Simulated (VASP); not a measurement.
# YbSn (P4/mmm) in VASP: further runs

YbSn is run at these levels: LDA; tasks: single point.

Everything below comes from runs of VASP 6.6.1. Logs are shortened: lines on timing, memory, paths and dates and some standing lists are left out, and cuts for length are marked.

**1. The cell of the first run**

Symmetry: P4/mmm, No. 123, tetragonal system. Conventional cell: a = 3.507 Å, b = 3.507 Å, c = 4.400 Å, α = 90.00°, β = 90.00°, γ = 90.00°. Yb (site symmetry 4/mmm) has 8 Sn at 3.32 Å and 6 Yb at 3.51 to 4.40 Å within 4.4 Å. Within 4.4 Å of Sn (site symmetry 4/mmm) lie 8 Yb at 3.32 Å and 6 Sn at 3.51 to 4.40 Å.

**2. Single point, LDA**

The input, INCAR:

```
SYSTEM = YbSn
PREC = Accurate
ENCUT = 600
EDIFF = 1E-6
ISMEAR = -1
SIGMA = 0.3
LREAL = .FALSE.
LASPH = .TRUE.
NELM = 200
ALGO = Normal
ISIF = 2
LWAVE = .FALSE.
LCHARG = .FALSE.
GGA = CA
NBANDS = 26
GGA_COMPAT = .FALSE.
LMAXMIX = 6
```

The input, KPOINTS:

```
regular mesh
0
G
  4 4 3
  0 0 0
```

The input, POSCAR:

```
YbSn
1.0
    3.5072500000      0.0000000000      0.0000000000
    0.0000000000      3.5072500000      0.0000000000
    0.0000000000      0.0000000000      4.4000000000
Yb Sn
1 1
Direct
    0.5000000000      0.5000000000      0.5000000000
    0.0000000000      0.0000000000      0.0000000000
```

Potentials or basis: VASP PAW PBE potentials, release 64 (Yb, Sn_d).

Run with:

```
$ cat potpaw_PBE.64/Yb/POTCAR potpaw_PBE.64/Sn_d/POTCAR > POTCAR
$ mpirun -np 1 vasp_std > vasp.out
```

OUTCAR:

```text
SYSTEM = YbSn
   PREC = Accurate
   ENCUT = 600
   EDIFF = 1E-6
   ISMEAR = -1
   LREAL = .FALSE.
   LASPH = .TRUE.
   NELM = 200
   ISIF = 2
   GGA = CA

 ion  position               nearest neighbor table
   1  0.500  0.500  0.500-   2 3.32   2 3.32   2 3.32   2 3.32   2 3.32   2 3.32   2 3.32   2 3.32

   2  0.000  0.000  0.000-   1 3.32   1 3.32   1 3.32   1 3.32   1 3.32   1 3.32   1 3.32   1 3.32

  LATTYP: Found a simple tetragonal cell.
 ALAT       =     3.5072500000
 C/A-ratio  =     1.2545441585

  Lattice vectors:

 A1 = (   3.5072500000,   0.0000000000,   0.0000000000)
 A2 = (   0.0000000000,   3.5072500000,   0.0000000000)
 A3 = (   0.0000000000,   0.0000000000,   4.4000000000)

Analysis of symmetry for initial positions (statically):
=====================================================================
 Subroutine PRICEL returns:
 Original cell was already a primitive cell.

 Routine SETGRP: Setting up the symmetry group for a
 simple tetragonal supercell.

 Subroutine GETGRP returns: Found 16 space group operations
 (whereof 16 operations were pure point group operations)
 out of a pool of 16 trial point group operations.

The static configuration has the point symmetry D_4h.

Analysis of symmetry for dynamics (positions and initial velocities):
=====================================================================
 Subroutine PRICEL returns:
 Original cell was already a primitive cell.

 Routine SETGRP: Setting up the symmetry group for a
 simple tetragonal supercell.

 Subroutine GETGRP returns: Found 16 space group operations
 (whereof 16 operations were pure point group operations)
 out of a pool of 16 trial point group operations.

The dynamic configuration has the point symmetry D_4h.

 Subroutine INISYM returns: Found 16 space group operations
 (whereof 16 operations are pure point group operations),
 and found     1 'primitive' translations

----------------------------------------------------------------------------------------

                                     Primitive cell

  volume of cell :      54.1235

  direct lattice vectors                    reciprocal lattice vectors
     3.507250000  0.000000000  0.000000000     0.285123672  0.000000000  0.000000000
     0.000000000  3.507250000  0.000000000     0.000000000  0.285123672  0.000000000
     0.000000000  0.000000000  4.400000000     0.000000000  0.000000000  0.227272727

  length of vectors
     3.507250000  3.507250000  4.400000000     0.285123672  0.285123672  0.227272727

  position of ions in fractional coordinates (direct lattice)
     0.500000000  0.500000000  0.500000000
     0.000000000  0.000000000  0.000000000

  ion indices of the primitive-cell ions
   primitive index   ion index
                 1           1
                 2           2

----------------------------------------------------------------------------------------

 KPOINTS: regular mesh

Automatic generation of k-mesh.
 Grid dimensions read from file:
 generate k-points for:    4    4    3

 Generating k-lattice:

  Cartesian coordinates                     Fractional coordinates (reciprocal lattice)
     0.071280918  0.000000000  0.000000000     0.250000000  0.000000000  0.000000000
     0.000000000  0.071280918  0.000000000     0.000000000  0.250000000  0.000000000
     0.000000000  0.000000000  0.075757576     0.000000000  0.000000000  0.333333333

  Length of vectors
     0.071280918  0.071280918  0.075757576

  Shift w.r.t. Gamma in fractional coordinates (k-lattice)
     0.000000000  0.000000000  0.000000000

 Subroutine IBZKPT returns following result:
 ===========================================

 Found     12 irreducible k-points:

 Following reciprocal coordinates:
            Coordinates               Weight
  0.000000  0.000000  0.000000      1.000000
  0.250000  0.000000  0.000000      4.000000
  0.500000  0.000000  0.000000      2.000000
  0.250000  0.250000  0.000000      4.000000
  0.500000  0.250000  0.000000      4.000000
  0.500000  0.500000  0.000000      1.000000
  0.000000  0.000000  0.333333      2.000000
  0.250000  0.000000  0.333333      8.000000
  0.500000  0.000000  0.333333      4.000000
  0.250000  0.250000  0.333333      8.000000
  0.500000  0.250000  0.333333      8.000000
  0.500000  0.500000  0.333333      2.000000
   k-points           NKPTS =     12   k-points in BZ     NKDIM =     12   number of bands    NBANDS=     26
   number of dos      NEDOS =    301   number of ions     NIONS =      2
   total plane-waves  NPLWV =  28224
   dimension x,y,z NGX =    28 NGY =   28 NGZ =   36
   dimension x,y,z NGXF=    56 NGYF=   56 NGZF=   72
   ions per type =               1   1
   NGX,Y,Z   is equivalent  to a cutoff of  13.27, 13.27, 13.60 a.u.
   NGXF,Y,Z  is equivalent  to a cutoff of  26.54, 26.54, 27.20 a.u.
 SYSTEM =  YbSn
   PREC   = accura    normal or accurate (medium, high low for compatibility)
   ISTART =      0    job   : 0-new  1-cont  2-samecut
   ICHARG =      2    charge: 1-file 2-atom 10-const
   ISPIN  =      1    spin polarized calculation?
   LNONCOLLINEAR =      F non collinear calculations
   LSORBIT =      F    spin-orbit coupling
   LASPH  =      T    aspherical Exc in radial PAW
   ENCUT  =  600.0 eV  44.10 Ry    6.64 a.u.   7.00  7.00  8.79*2*pi/ulx,y,z
   NELM   =    200;   NELMIN=  2; NELMDL= -5     # of ELM steps
   EDIFF  = 0.1E-05   stopping-criterion for ELM
   LREAL  =      F    real-space projection
   EDIFFG = 0.1E-04   stopping-criterion for IOM
   NSW    =      0    number of steps for IOM
   IBRION =     -1    ionic relax: 0-MD 1-quasi-New 2-CG
   NFREE  =      0    steps in history (QN), initial steepest desc. (CG)
   ISIF   =      2    stress and relaxation
   ISYM   =      2    0-nonsym 1-usesym 2-fastsym
   POTIM  = 0.5000    time-step for ionic-motion
   TEBEG  =    0.0;   TEEND  =   0.0 temperature during run
   PSTRESS=    0.0 pullay stress
   NELECT =      38.0000    total number of electrons
   NUPDOWN=      -1.0000    fix difference up-down
   EMIN   =  10.00;   EMAX   =-10.00  energy-range for DOS
   EFERMI =   0.00;   METHOD = LEGACY
   ISMEAR =    -1;   SIGMA  =   0.30  broadening in eV -4-tet -1-fermi 0-gaus
   EFERMI_NEDOS =   21; number of points for ismear=-14 and -15
   IALGO  =     38    algorithm
   IMIX   =      4    mixing-type and parameters
     AMIX     =   0.40;   BMIX     =  1.00
     AMIX_MAG =   1.60;   BMIX_MAG =  1.00
  volume/ion in A,a.u.               =      27.06       182.62
  Fermi-wavevector in a.u.,A,eV,Ry     =   1.455037  2.749621 28.805332  2.117132
  Thomas-Fermi vector in A             =   2.572118
   LORBIT       =      0    0 simple, 1 ext, 2 COOP (PROOUT), +10 PAW based schemes
   GGA     = CA    functional components
   LHFCALC =     F    Hartree Fock is set to
   AEXX    =    0.0000 exact exchange contribution
   IVDW    =     0    specifies the selected vdW correction
   LEPSILON=     F    determine dielectric tensor
   LRPA    =     F    only Hartree local field effects (RPA)
 non-spin polarized calculation
  energy-cutoff  :      600.00
  volume of cell :       54.12
 maximum number of plane-waves:      1822
   NGX = 15   NGY = 15   NGZ = 17

 number of electron      38.0000001 magnetization

 Free energy of the ion-electron system (eV)
  ---------------------------------------------------
  ext. energy  EPLUGINS =         0.00000000
  ---------------------------------------------------
  free energy    TOTEN  =       -10.35493511 eV

  energy without entropy =       -9.50346065  energy(sigma->0) =       -9.92919788

 E-fermi :   4.9203     XC(G=0): -10.8758

 val. band max:        4.8655593525   @ k =   0.5000   0.2500   0.0000
 cond. band min:       4.9319007348   @ k =   0.2500   0.2500   0.3333
 fundamental gap:      0.0663413824
 Fermi energy:         4.9202924287

 k-point     1 :       0.0000    0.0000    0.0000
  band No.  band energies     occupation
      1     -46.8532      2.00000
      2     -19.2760      2.00000
      3     -19.1649      2.00000
      4     -19.1649      2.00000
      5     -15.8976      2.00000
      6     -15.8013      2.00000
[... 18 lines left out ...]
     25       9.6204      0.00000
     26      10.8378      0.00000

 k-point     2 :       0.2500    0.0000    0.0000
  band No.  band energies     occupation
      1     -46.8472      2.00000
      2     -19.3291      2.00000
      3     -19.2629      2.00000
      4     -19.1523      2.00000
      5     -15.8635      2.00000
      6     -15.8143      2.00000
[... 18 lines left out ...]
     25      11.3212      0.00000
     26      11.6914      0.00000

 k-point     3 :       0.5000    0.0000    0.0000
  band No.  band energies     occupation
      1     -46.8411      2.00000
      2     -19.4873      2.00000
      3     -19.2498      2.00000
      4     -19.1397      2.00000
      5     -15.8422      2.00000
      6     -15.8272      2.00000
[... 18 lines left out ...]
     25      12.0238      0.00000
     26      12.7707      0.00000

 k-point     4 :       0.2500    0.2500    0.0000
  band No.  band energies     occupation
      1     -46.8412      2.00000
      2     -19.3168      2.00000
      3     -19.3039      2.00000
      4     -19.2452      2.00000
      5     -15.8329      2.00000
      6     -15.8171      2.00000
[... 18 lines left out ...]
     25      11.5901      0.00000
     26      12.4547      0.00000
[... 148 lines left out ...]
      1     -46.8408      2.00000
      2     -19.3112      2.00000
      3     -19.3065      2.00000
      4     -19.2695      2.00000
      5     -15.8315      2.00000
      6     -15.8176      2.00000
[... 18 lines left out ...]
     25      11.4896      0.00000
     26      11.7785      0.00000

 k-point    11 :       0.5000    0.2500    0.3333
  band No.  band energies     occupation
      1     -46.8349      2.00000
      2     -19.4610      2.00000
      3     -19.2921      2.00000
      4     -19.2509      2.00000
      5     -15.8466      2.00000
      6     -15.8052      2.00000
[... 18 lines left out ...]
     25      11.8741      0.00000
     26      12.4710      0.00000

 k-point    12 :       0.5000    0.5000    0.3333
  band No.  band energies     occupation
      1     -46.8289      2.00000
      2     -19.4428      2.00000
      3     -19.4428      2.00000
      4     -19.2352      2.00000
      5     -15.8583      2.00000
      6     -15.8000      2.00000
[... 18 lines left out ...]
     25      12.2953      0.00000
     26      12.3972      0.00000

------------------------ aborting loop because EDIFF is reached ----------------------------------------

  FORCE on cell =-STRESS in cart. coord.  units (eV):
  Direction    XX          YY          ZZ          XY          YZ          ZX
  --------------------------------------------------------------------------------------
  -------------------------------------------------------------------------------------
  Total       -1.6574111     -1.6574111     -2.5622043      0.0000000     -0.0000000      0.0000000
  in kB      -49.0630693    -49.0630693    -75.8469663      0.0000000     -0.0000000      0.0000000
  external PRESSURE =     -57.9910349 kB  Pullay stress =       0.0000000 kB

 VOLUME and BASIS-vectors are now :
 -----------------------------------------------------------------------------
  energy-cutoff  :      600.00
  volume of cell :       54.12
      direct lattice vectors                 reciprocal lattice vectors
     3.507250000  0.000000000  0.000000000     0.285123672  0.000000000  0.000000000
     0.000000000  3.507250000  0.000000000     0.000000000  0.285123672  0.000000000
     0.000000000  0.000000000  4.400000000     0.000000000  0.000000000  0.227272727

 POSITION                                       TOTAL-FORCE (eV/Angst)
 -----------------------------------------------------------------------------------
      1.75362      1.75362      2.20000         0.000000      0.000000      0.000000
      0.00000      0.00000      0.00000         0.000000      0.000000      0.000000
 -----------------------------------------------------------------------------------
    total drift:                                0.000000      0.000000      0.000000

  FREE ENERGIE OF THE ION-ELECTRON SYSTEM (eV)
  ---------------------------------------------------
  free  energy   TOTEN  =       -10.3549351057 eV

  energy  without entropy=       -9.5034606541  energy(sigma->0) =       -9.92919788
```

It took 41 s on 1 thread of Intel Xeon Platinum 8488C (Sapphire Rapids), shared host; peak memory 0.17 GiB.

What came out:

```yaml
Free_energy: -10.3549 eV
Pressure: -5.8 GPa
Band_gap_on_the_k_mesh: zero (bands 19 and 20 overlap by 1.67 eV)
```

Stress tensor (GPa, compression positive):
```
-4.91  0.00  0.00
 0.00 -4.91  0.00
 0.00  0.00 -7.58
```

Caveat: the k points lie up to 0.48 Å⁻¹ apart, too coarse for converged energies and pressures of a metal; so wide a smearing shifts energies and pressures; the PAW data sets were made with another functional, which shifts forces and pressure a little; spin-orbit coupling is left out, which moves the levels of the heavy elements.

**3. Single point, LDA**

The input, INCAR:

```
PREC = Accurate
ENCUT = 600
EDIFF = 1E-6
ISMEAR = -1
SIGMA = 0.2
LREAL = F
LASPH = T
NELM = 200
ALGO = Normal
ISIF = 2
LWAVE = F
LCHARG = F
GGA = CA
NBANDS = 26
GGA_COMPAT = F
LMAXMIX = 6
```

The input, KPOINTS:

```
Automatic mesh
0
Gamma
  4 4 3
```

POSCAR is that of step 2.

Potentials or basis: VASP PAW PBE potentials, release 64 (Yb, Sn_d).

Run with:

```
$ cat potpaw_PBE.64/Yb/POTCAR potpaw_PBE.64/Sn_d/POTCAR > POTCAR
$ mpirun -np 1 vasp_std > vasp.out
```

OUTCAR:

```text
PREC = Accurate
   ENCUT = 600
   EDIFF = 1E-6
   ISMEAR = -1
   LREAL = F
   LASPH = T
   NELM = 200
   ISIF = 2
   GGA = CA

 ion  position               nearest neighbor table
   1  0.500  0.500  0.500-   2 3.32   2 3.32   2 3.32   2 3.32   2 3.32   2 3.32   2 3.32   2 3.32

   2  0.000  0.000  0.000-   1 3.32   1 3.32   1 3.32   1 3.32   1 3.32   1 3.32   1 3.32   1 3.32

  LATTYP: Found a simple tetragonal cell.
 ALAT       =     3.5072500000
[... 521 lines left out ...]
     26      12.4687      0.00000

------------------------ aborting loop because EDIFF is reached ----------------------------------------

  FORCE on cell =-STRESS in cart. coord.  units (eV):
  Direction    XX          YY          ZZ          XY          YZ          ZX
  --------------------------------------------------------------------------------------
  -------------------------------------------------------------------------------------
  Total       -1.6680996     -1.6680996     -2.5534452      0.0000000      0.0000000      0.0000000
  in kB      -49.3794707    -49.3794707    -75.5876767      0.0000000      0.0000000      0.0000000
  external PRESSURE =     -58.1155394 kB  Pullay stress =       0.0000000 kB

 VOLUME and BASIS-vectors are now :
 -----------------------------------------------------------------------------
  energy-cutoff  :      600.00
  volume of cell :       54.12
      direct lattice vectors                 reciprocal lattice vectors
     3.507250000  0.000000000  0.000000000     0.285123672  0.000000000  0.000000000
     0.000000000  3.507250000  0.000000000     0.000000000  0.285123672  0.000000000
     0.000000000  0.000000000  4.400000000     0.000000000  0.000000000  0.227272727

 POSITION                                       TOTAL-FORCE (eV/Angst)
 -----------------------------------------------------------------------------------
      1.75362      1.75362      2.20000         0.000000      0.000000      0.000000
      0.00000      0.00000      0.00000         0.000000      0.000000      0.000000
 -----------------------------------------------------------------------------------
    total drift:                                0.000000      0.000000      0.000000

  FREE ENERGIE OF THE ION-ELECTRON SYSTEM (eV)
  ---------------------------------------------------
  free  energy   TOTEN  =       -10.1065684023 eV

  energy  without entropy=       -9.6874314862  energy(sigma->0) =       -9.89699994
```

OSZICAR:

```text
N       E                     dE             d eps       ncg     rms          rms(c)
[... 29 lines left out ...]
DAV:  30    -0.101067228218E+02    0.14786E-04   -0.10972E-05   976   0.419E-02    0.105E+00
DAV:  31    -0.101070559827E+02   -0.33316E-03   -0.14310E-04   730   0.567E-01    0.988E-01
DAV:  32    -0.101068854202E+02    0.17056E-03   -0.18131E-05  1004   0.204E-01    0.788E-01
DAV:  33    -0.101066933387E+02    0.19208E-03   -0.42313E-05  1002   0.306E-01    0.538E-01
DAV:  34    -0.101066636494E+02    0.29689E-04   -0.12659E-05  1088   0.550E-02    0.432E-01
DAV:  35    -0.101065645736E+02    0.99076E-04   -0.81023E-05   842   0.447E-01    0.209E-01
DAV:  36    -0.101065674378E+02   -0.28642E-05   -0.24833E-05  1152   0.119E-01    0.122E-01
DAV:  37    -0.101065684023E+02   -0.96446E-06   -0.33255E-06   744   0.125E-02
   1 F= -.10106568E+02 E0= -.98969999E+01  d E =-.419137E+00
```

Run time: 36 s. Hardware: 1 thread of Intel Xeon Platinum 8488C (Sapphire Rapids), shared host; peak memory 0.17 GiB.

What came out:

* Free energy: -10.1066 eV
* Pressure: -5.8 GPa
* Band gap on the k mesh: zero (bands 19 and 20 overlap by 1.49 eV)

Stress tensor (GPa, compression positive):
```
-4.94  0.00  0.00
 0.00 -4.94  0.00
 0.00  0.00 -7.56
```

Caveat: the k points lie up to 0.48 Å⁻¹ apart, too coarse for converged energies and pressures of a metal; the PAW data sets were made with another functional, which shifts forces and pressure a little; spin-orbit coupling is left out, which moves the levels of the heavy elements. Spin polarisation is off, so any magnetic state and its effect on volume and gap are missing.

(Continued in part 2 of 2.)
